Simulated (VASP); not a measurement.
## SiNi3: cell size against the level of theory

Aim: relax SiNi3 at several levels and hold each cell against experiment. The levels: PBE, LDA, r2SCAN and PBE + D3(BJ). The start is a cell from a database of measured crystal structures.

Main program and level: VASP 6.6.1; PBE, spin-polarised from a ferromagnetic start; plane waves and PAW (Si, Ni), in the first sound run; inputs show where later runs differ.

**1. Set-up**

Before any relaxation, the start is as follows. Symmetry: Pm-3m, No. 221, cubic system. Conventional cell: a = 3.551 Å, b = 3.551 Å, c = 3.551 Å, α = 90.00°, β = 90.00°, γ = 90.00°. Si has 12 Ni at 2.51 Å nearest. Nearest to Ni lie 4 Si at 2.51 Å and 8 Ni at 2.51 Å. Farther neighbours are not listed.

**2. Relaxation with PBE**

The start need not lie at this functional's minimum. ISIF = 3 frees volume, shape and positions, and EDIFFG sets the threshold on forces and stress at which the search stops. PBE, the usual starting point, adds the gradient of the density.

Contents of INCAR:

```
SYSTEM = SiNi3
PREC = Accurate
ENCUT = 520
EDIFF = 1E-06
NELM = 100
ISMEAR = -1
SIGMA = 0.05
LREAL = .FALSE.
ALGO = Normal
GGA = PE
NBANDS = 27
ISPIN = 2
MAGMOM = 0 1 1 1
LASPH = .TRUE.
LMAXMIX = 4
LORBIT = 11
LWAVE = .FALSE.
LCHARG = .FALSE.
KPAR = 2
IBRION = 2
NSW = 60
ISIF = 3
EDIFFG = -0.01
```

Contents of POSCAR:

```
SiNi3
1.0
    3.5511000000      0.0000000000      0.0000000000
    0.0000000000      3.5511000000      0.0000000000
    0.0000000000      0.0000000000      3.5511000000
Si Ni
1 3
Direct
    0.0000000000      0.0000000000      0.0000000000
    0.0000000000      0.5000000000      0.5000000000
    0.5000000000      0.0000000000      0.5000000000
    0.5000000000      0.5000000000      0.0000000000
```

Contents of KPOINTS:

```
Automatic mesh
0
Gamma
6 6 6
0 0 0
```

Potentials, in the order of the species: Si and Ni (PBE family, release 64).

On the command line:

```bash
$ mpirun -np 2 vasp_std
```

The program printed:

```text
[banner, memory and clock lines left out]
running    2 mpi-ranks, on    1 nodes
 distrk:  each k-point on    1 cores,    2 groups
 distr:  one band on    1 cores,    1 groups

 POSCAR found type information on POSCAR SiNi
 POSCAR found :  2 types and       4 ions
 LDA part: xc-table for (Slater+PW92), standard interpolation
 POSCAR, INCAR and KPOINTS ok, starting setup
 FFT: planning ... GRIDC
 FFT: planning ... GRID_SOFT
 FFT: planning ... GRID
 WAVECAR not read
 entering main loop
       N       E                     dE             d eps       ncg     rms          rms(c)
DAV:   1     0.204024785997E+03    0.20402E+03   -0.14853E+04  2184   0.164E+03
DAV:   2    -0.144502544421E+02   -0.21848E+03   -0.20421E+03  2160   0.312E+02
DAV:   3    -0.268698455516E+02   -0.12420E+02   -0.11767E+02  2350   0.937E+01
DAV:   4    -0.270949467549E+02   -0.22510E+00   -0.22454E+00  2451   0.119E+01
DAV:   5    -0.271014898494E+02   -0.65431E-02   -0.65424E-02  2579   0.183E+00    0.197E+01
DAV:   6    -0.276023544902E+02   -0.50086E+00   -0.30282E+01  2556   0.980E+01    0.192E+01
DAV:   7    -0.236940354812E+02    0.39083E+01   -0.10546E+01  2573   0.551E+01    0.372E+00
DAV:   8    -0.236610308121E+02    0.33005E-01   -0.29831E-01  2511   0.436E+00    0.150E+00
DAV:   9    -0.236503088115E+02    0.10722E-01   -0.17780E-02  2948   0.152E+00    0.643E-01
DAV:  10    -0.236485944722E+02    0.17143E-02   -0.12976E-03  2922   0.372E-01    0.341E-01
DAV:  11    -0.236479598876E+02    0.63458E-03   -0.41248E-04  2785   0.341E-01    0.924E-02
DAV:  12    -0.236480069253E+02   -0.47038E-04   -0.15634E-04  2874   0.130E-01    0.431E-02
DAV:  13    -0.236480049844E+02    0.19409E-05   -0.12819E-05  2527   0.391E-02    0.189E-02
DAV:  14    -0.236480013721E+02    0.36122E-05   -0.14649E-06  2273   0.149E-02    0.759E-03
DAV:  15    -0.236480009436E+02    0.42856E-06   -0.80751E-07  1254   0.105E-02
   1 F= -.23648001E+02 E0= -.23640366E+02  d E =-.236480E+02  mag=     0.0002
 curvature:   0.00 expect dE= 0.000E+00 dE for cont linesearch  0.000E+00
 trial: gam= 0.00000 g(F)=  0.000E+00 g(S)=  0.149E+00 ort = 0.000E+00 (trialstep = 0.100E+01)
 search vector abs. value=  0.149E+00
 bond charge predicted
       N       E                     dE             d eps       ncg     rms          rms(c)
DAV:   1    -0.270238368171E+02   -0.33758E+01   -0.27319E+01  2292   0.750E+01    0.162E+01
DAV:   2    -0.265001849617E+02    0.52365E+00   -0.21072E+01  2513   0.866E+01    0.127E+01
DAV:   3    -0.237524720620E+02    0.27477E+01   -0.67421E+00  2564   0.458E+01    0.274E+00
DAV:   4    -0.236670818663E+02    0.85390E-01   -0.14543E-01  2730   0.328E+00    0.124E+00
DAV:   5    -0.236484825547E+02    0.18599E-01   -0.10647E-02  3226   0.126E+00    0.377E-01
DAV:   6    -0.236483456862E+02    0.13687E-03   -0.32099E-03  2248   0.519E-01    0.876E-02
DAV:   7    -0.236483452800E+02    0.40613E-06   -0.15124E-04  3126   0.144E-01    0.384E-02
DAV:   8    -0.236483271486E+02    0.18131E-04   -0.19466E-05  2853   0.690E-02    0.115E-02
DAV:   9    -0.236483271894E+02   -0.40816E-07   -0.17685E-06  1906   0.114E-02
   2 F= -.23648327E+02 E0= -.23641424E+02  d E =-.326246E-03  mag=     0.0000
 trial-energy change:   -0.000326  1 .order    0.006578   -0.149078    0.162233
 step:   0.5121(harm=  0.4789)  dis= 0.00000  next Energy=   -23.687101 (dE=-0.391E-01)
 bond charge predicted
       N       E                     dE             d eps       ncg     rms          rms(c)
DAV:   1    -0.245358358352E+02   -0.88751E+00   -0.65797E+00  2268   0.393E+01    0.836E+00
DAV:   2    -0.246490930959E+02   -0.11326E+00   -0.69776E+00  2588   0.452E+01    0.708E+00
DAV:   3    -0.237053202075E+02    0.94377E+00   -0.17963E+00  2576   0.252E+01    0.131E+00
DAV:   4    -0.236909660057E+02    0.14354E-01   -0.64661E-02  2248   0.155E+00    0.581E-01
DAV:   5    -0.236874149766E+02    0.35510E-02   -0.40124E-03  3060   0.101E+00    0.135E-01
DAV:   6    -0.236873258800E+02    0.89097E-04   -0.73921E-04  2319   0.258E-01    0.401E-02
DAV:   7    -0.236873527823E+02   -0.26902E-04   -0.48694E-05  2985   0.599E-02    0.222E-02
DAV:   8    -0.236873574709E+02   -0.46886E-05   -0.20806E-06  1598   0.131E-02    0.323E-03
DAV:   9    -0.236873574846E+02   -0.13662E-07   -0.24957E-07  1161   0.745E-03
   3 F= -.23687357E+02 E0= -.23680104E+02  d E =-.393565E-01  mag=     0.0000
 curvature:  -0.24 expect dE=-0.175E-06 dE for cont linesearch -0.175E-06
 trial: gam= 0.00000 g(F)=  0.101E-64 g(S)=  0.733E-06 ort =-0.330E-03 (trialstep = 0.902E+00)
 search vector abs. value=  0.733E-06
 reached required accuracy - stopping structural energy minimisation
```

The job ended after 33 s (2 MPI ranks of AMD EPYC 9R45, shared host; peak memory 0.33 GiB; 57 s of CPU time).

Lines that name or quote the potential files are left out of all logs, and their timing lines are given in words.

OUTCAR, selected parts (step 2):

```text
ion  position               nearest neighbor table
   1  0.000  0.000  0.000-   2 2.51   3 2.51   4 2.51   2 2.51   3 2.51   2 2.51   4 2.51   2 2.51
                             3 2.51   4 2.51   3 2.51   4 2.51
   2  0.000  0.500  0.500-   1 2.51   3 2.51   4 2.51   1 2.51   4 2.51   1 2.51   3 2.51   1 2.51
                             3 2.51   4 2.51   4 2.51   3 2.51
   3  0.500  0.000  0.500-   1 2.51   2 2.51   4 2.51   1 2.51   4 2.51   2 2.51   4 2.51   4 2.51
                             1 2.51   2 2.51   1 2.51   2 2.51
   4  0.500  0.500  0.000-   1 2.51   2 2.51   3 2.51   2 2.51   3 2.51   1 2.51   3 2.51   3 2.51
                             1 2.51   2 2.51   2 2.51   1 2.51

  LATTYP: Found a simple cubic cell.
 ALAT       =     3.5511000000

 Subroutine GETGRP returns: Found 48 space group operations
 (whereof 48 operations were pure point group operations)

The static configuration has the point symmetry O_h .

 Found     20 irreducible k-points:

   k-points           NKPTS =     20   k-points in BZ     NKDIM =     20   number of bands    NBANDS=     27

   dimension x,y,z NGX =    28 NGY =   28 NGZ =   28
   dimension x,y,z NGXF=    56 NGYF=   56 NGZF=   56

   ENCUT  =  520.0 eV  38.22 Ry    6.18 a.u.   6.60  6.60  6.60*2*pi/ulx,y,z

   NELECT =      34.0000    total number of electrons

 k-points in reciprocal lattice and weights: Automatic mesh
   0.00000000  0.00000000  0.00000000       0.005
   0.16666667  0.00000000  0.00000000       0.028
   0.33333333  0.00000000  0.00000000       0.028
   0.50000000  0.00000000  0.00000000       0.014
   0.16666667  0.16666667  0.00000000       0.056
   0.33333333  0.16666667  0.00000000       0.111
   0.50000000  0.16666667  0.00000000       0.056
   0.33333333  0.33333333  0.00000000       0.056
   0.50000000  0.33333333  0.00000000       0.056
[...]
0.50000000  0.50000000  0.33333333       0.028
   0.50000000  0.50000000  0.50000000       0.005

 average (electrostatic) potential at core
       1 -79.1060       2 -80.6963       3 -80.6963       4 -80.6963

 E-fermi :  10.6684

 spin component 1
 k-point     1 :       0.0000    0.0000    0.0000
  band No.  band energies     occupation
    ...
     12       9.7657      1.00000
     13       9.7657      1.00000
     14      10.0281      1.00000
     15      10.0281      1.00000
     16      10.3519      0.99822
     17      10.6807      0.43855
     18      10.6807      0.43855
     19      10.6807      0.43854
     20      15.4703      0.00000
     21      16.9747      0.00000
    ...

 k-point     2 :       0.1667    0.0000    0.0000
  band No.  band energies     occupation
    ...
     12       9.8536      1.00000
     13       9.8536      1.00000
     14       9.9701      1.00000
     15      10.0299      1.00000
     16      10.2224      0.99987
     17      10.6811      0.43693
     18      11.3238      0.00000
     19      11.3238      0.00000
     20      15.8914      0.00000
     21      16.9073      0.00000
    ...

 k-point     3 :       0.3333    0.0000    0.0000
  band No.  band energies     occupation
    ...
     12       9.5519      1.00000
     13       9.5519      1.00000
     14       9.6136      1.00000
     15       9.8031      1.00000
     16      10.0887      0.99999
     17      10.6817      0.43381
     18      12.8632      0.00000
     19      12.8632      0.00000
     20      15.9179      0.00000
     21      16.7409      0.00000
    ...

 k-point     4 :       0.5000    0.0000    0.0000
  band No.  band energies     occupation
    ...
     12       9.3409      1.00000
     13       9.3409      1.00000
     14       9.3605      1.00000
     15       9.5067      1.00000
     16      10.0936      0.99999
     17      10.6820      0.43221
     18      14.2487      0.00000
     19      14.2487      0.00000
     20      15.8482      0.00000
     21      15.9175      0.00000
    ...

 k-point     5 :       0.1667    0.1667    0.0000
  band No.  band energies     occupation
    ...
     13       9.8086      1.00000
     14       9.8343      1.00000
     15      10.0893      0.99999
     16      10.1488      0.99997
     17      10.5211      0.95003
     18      11.1400      0.00008
     19      11.9473      0.00000
     20      16.3369      0.00000
     21      17.7024      0.00000
     22      18.0918      0.00000
    ...

 k-point     6 :       0.3333    0.1667    0.0000
  band No.  band energies     occupation
    ...
     13       9.4815      1.00000
     14       9.7104      1.00000
     15       9.9474      1.00000
     16       9.9647      1.00000
     17      10.4389      0.98995
     18      11.8452      0.00000
     19      13.3168      0.00000
     20      15.2741      0.00000
     21      16.3875      0.00000
     22      18.0329      0.00000
    ...

  Total        0.0044995      0.0044995      0.0044995     -0.0000000      0.0000000     -0.0000000
  in kB        0.1671962      0.1671962      0.1671962     -0.0000000      0.0000000     -0.0000000
  external PRESSURE =       0.1671962 kB  Pullay stress =       0.0000000 kB

  energy-cutoff  :      520.00
  volume of cell :       43.12
      direct lattice vectors                 reciprocal lattice vectors
     3.506579191  0.000000000 -0.000000000     0.285178217 -0.000000000 -0.000000000
     0.000000000  3.506579191  0.000000000    -0.000000000  0.285178217 -0.000000000
     0.000000000  0.000000000  3.506579191     0.000000000 -0.000000000  0.285178217

 POSITION                                       TOTAL-FORCE (eV/Angst)
 -----------------------------------------------------------------------------------
      0.00000      0.00000      0.00000        -0.000000     -0.000000      0.000000
      0.00000      1.75329      1.75329         0.000000      0.000000      0.000000
      1.75329      0.00000      1.75329        -0.000000      0.000000      0.000000
      1.75329      1.75329     -0.00000        -0.000000     -0.000000      0.000000
 -----------------------------------------------------------------------------------
    total drift:                                0.000000      0.000000      0.000000

  FREE ENERGIE OF THE ION-ELECTRON SYSTEM (eV)
  ---------------------------------------------------
  free  energy   TOTEN  =       -23.6873574846 eV

  energy  without entropy=      -23.6728505941  energy(sigma->0) =      -23.68010404

 reached required accuracy - stopping structural energy minimisation

 total charge
# of ion       s       p       d       tot
------------------------------------------
    1        0.730   0.821   0.000   1.551
    2        0.485   0.569   8.411   9.464
    3        0.485   0.569   8.411   9.464
    4        0.485   0.569   8.411   9.464
--------------------------------------------------
tot          2.184   2.528  25.232  29.944

 magnetization (x)
# of ion       s       p       d       tot
------------------------------------------
    1       -0.000  -0.000   0.000  -0.000
    2       -0.000  -0.000   0.000   0.000
    3       -0.000  -0.000   0.000   0.000
    4       -0.000  -0.000   0.000   0.000
--------------------------------------------------
tot         -0.000  -0.000   0.000   0.000

[... 6 further parts left out ...]
```

The moments of the start collapse, so the state is non-magnetic; other starts or orders were not tried. The k-mesh is coarse for a metal. The run keeps the 48 symmetry operations of its start, so it cannot find a distortion of lower symmetry.

Step by step:

```csv
step,energy less that of the first step (eV),largest force (eV/Å),pressure (GPa),volume (Å³)
1,0.0000,0.0000,-7.26,44.78
2,-0.0003,0.0000,8.51,41.57
3,-0.0394,0.0000,0.02,43.12
```

```csv
"conventional cell, symmetrised",before,after,change
a (Å),3.551,3.507,-1.3 %
b (Å),3.551,3.507,-1.3 %
c (Å),3.551,3.507,-1.3 %
volume (Å³/atom),11.20,10.78,-3.7 %
```

Final coordinates:

```xyz
4
Lattice="3.5066 0.0000 0.0000 0.0000 3.5066 0.0000 0.0000 0.0000 3.5066" Properties=species:S:1:pos:R:3 pbc="T T T"
Si    0.0000    0.0000    0.0000
Ni    0.0000    1.7533    1.7533
Ni    1.7533    0.0000    1.7533
Ni    1.7533    1.7533    0.0000
```

This step gave:

```
electrons                       : 34
bands                           : 27
irreducible k-points            : 20
symmetry operations             : 48
free energy (TOTEN)             : -23.69 eV
energy at zero smearing         : -23.68 eV
Fermi energy                    : 10.67 eV
pressure                        : 0.01672 GPa
metallic                        : yes
SCF cycles over all ionic steps : 33
```

The spin moment in the PAW sphere vanishes on all atoms.

It ends with forces that vanish by symmetry and a pressure of 0.02 GPa. The volume lies -3.7 % from that of the database's start, which holds the thermal and zero-point expansion of its experiment. The conventional cell has a = 3.507 Å. Against its usual tendency, PBE gives a cell smaller than the listed one.

[end of part 1 of 3]

[Lines on the potential files, build, host, timing and source positions are cut from VASP's logs without a mark.]

[Logs are printed without paths, hosts, clocks, repeated set-up lines and the standing remarks that a program may print on its own settings, such as how far it seeks lower states.]

[Hosts, paths, dates, database ids (printed as entryN), source tags and the programs' standing remarks are cut or masked in the printed files.]

[A measured line is paired with the nearest computed mode of its activity, which favours agreement.]

[In band tables of VASP the shares of atoms and orbitals are scaled to a sum of 1 inside the atoms' spheres.]
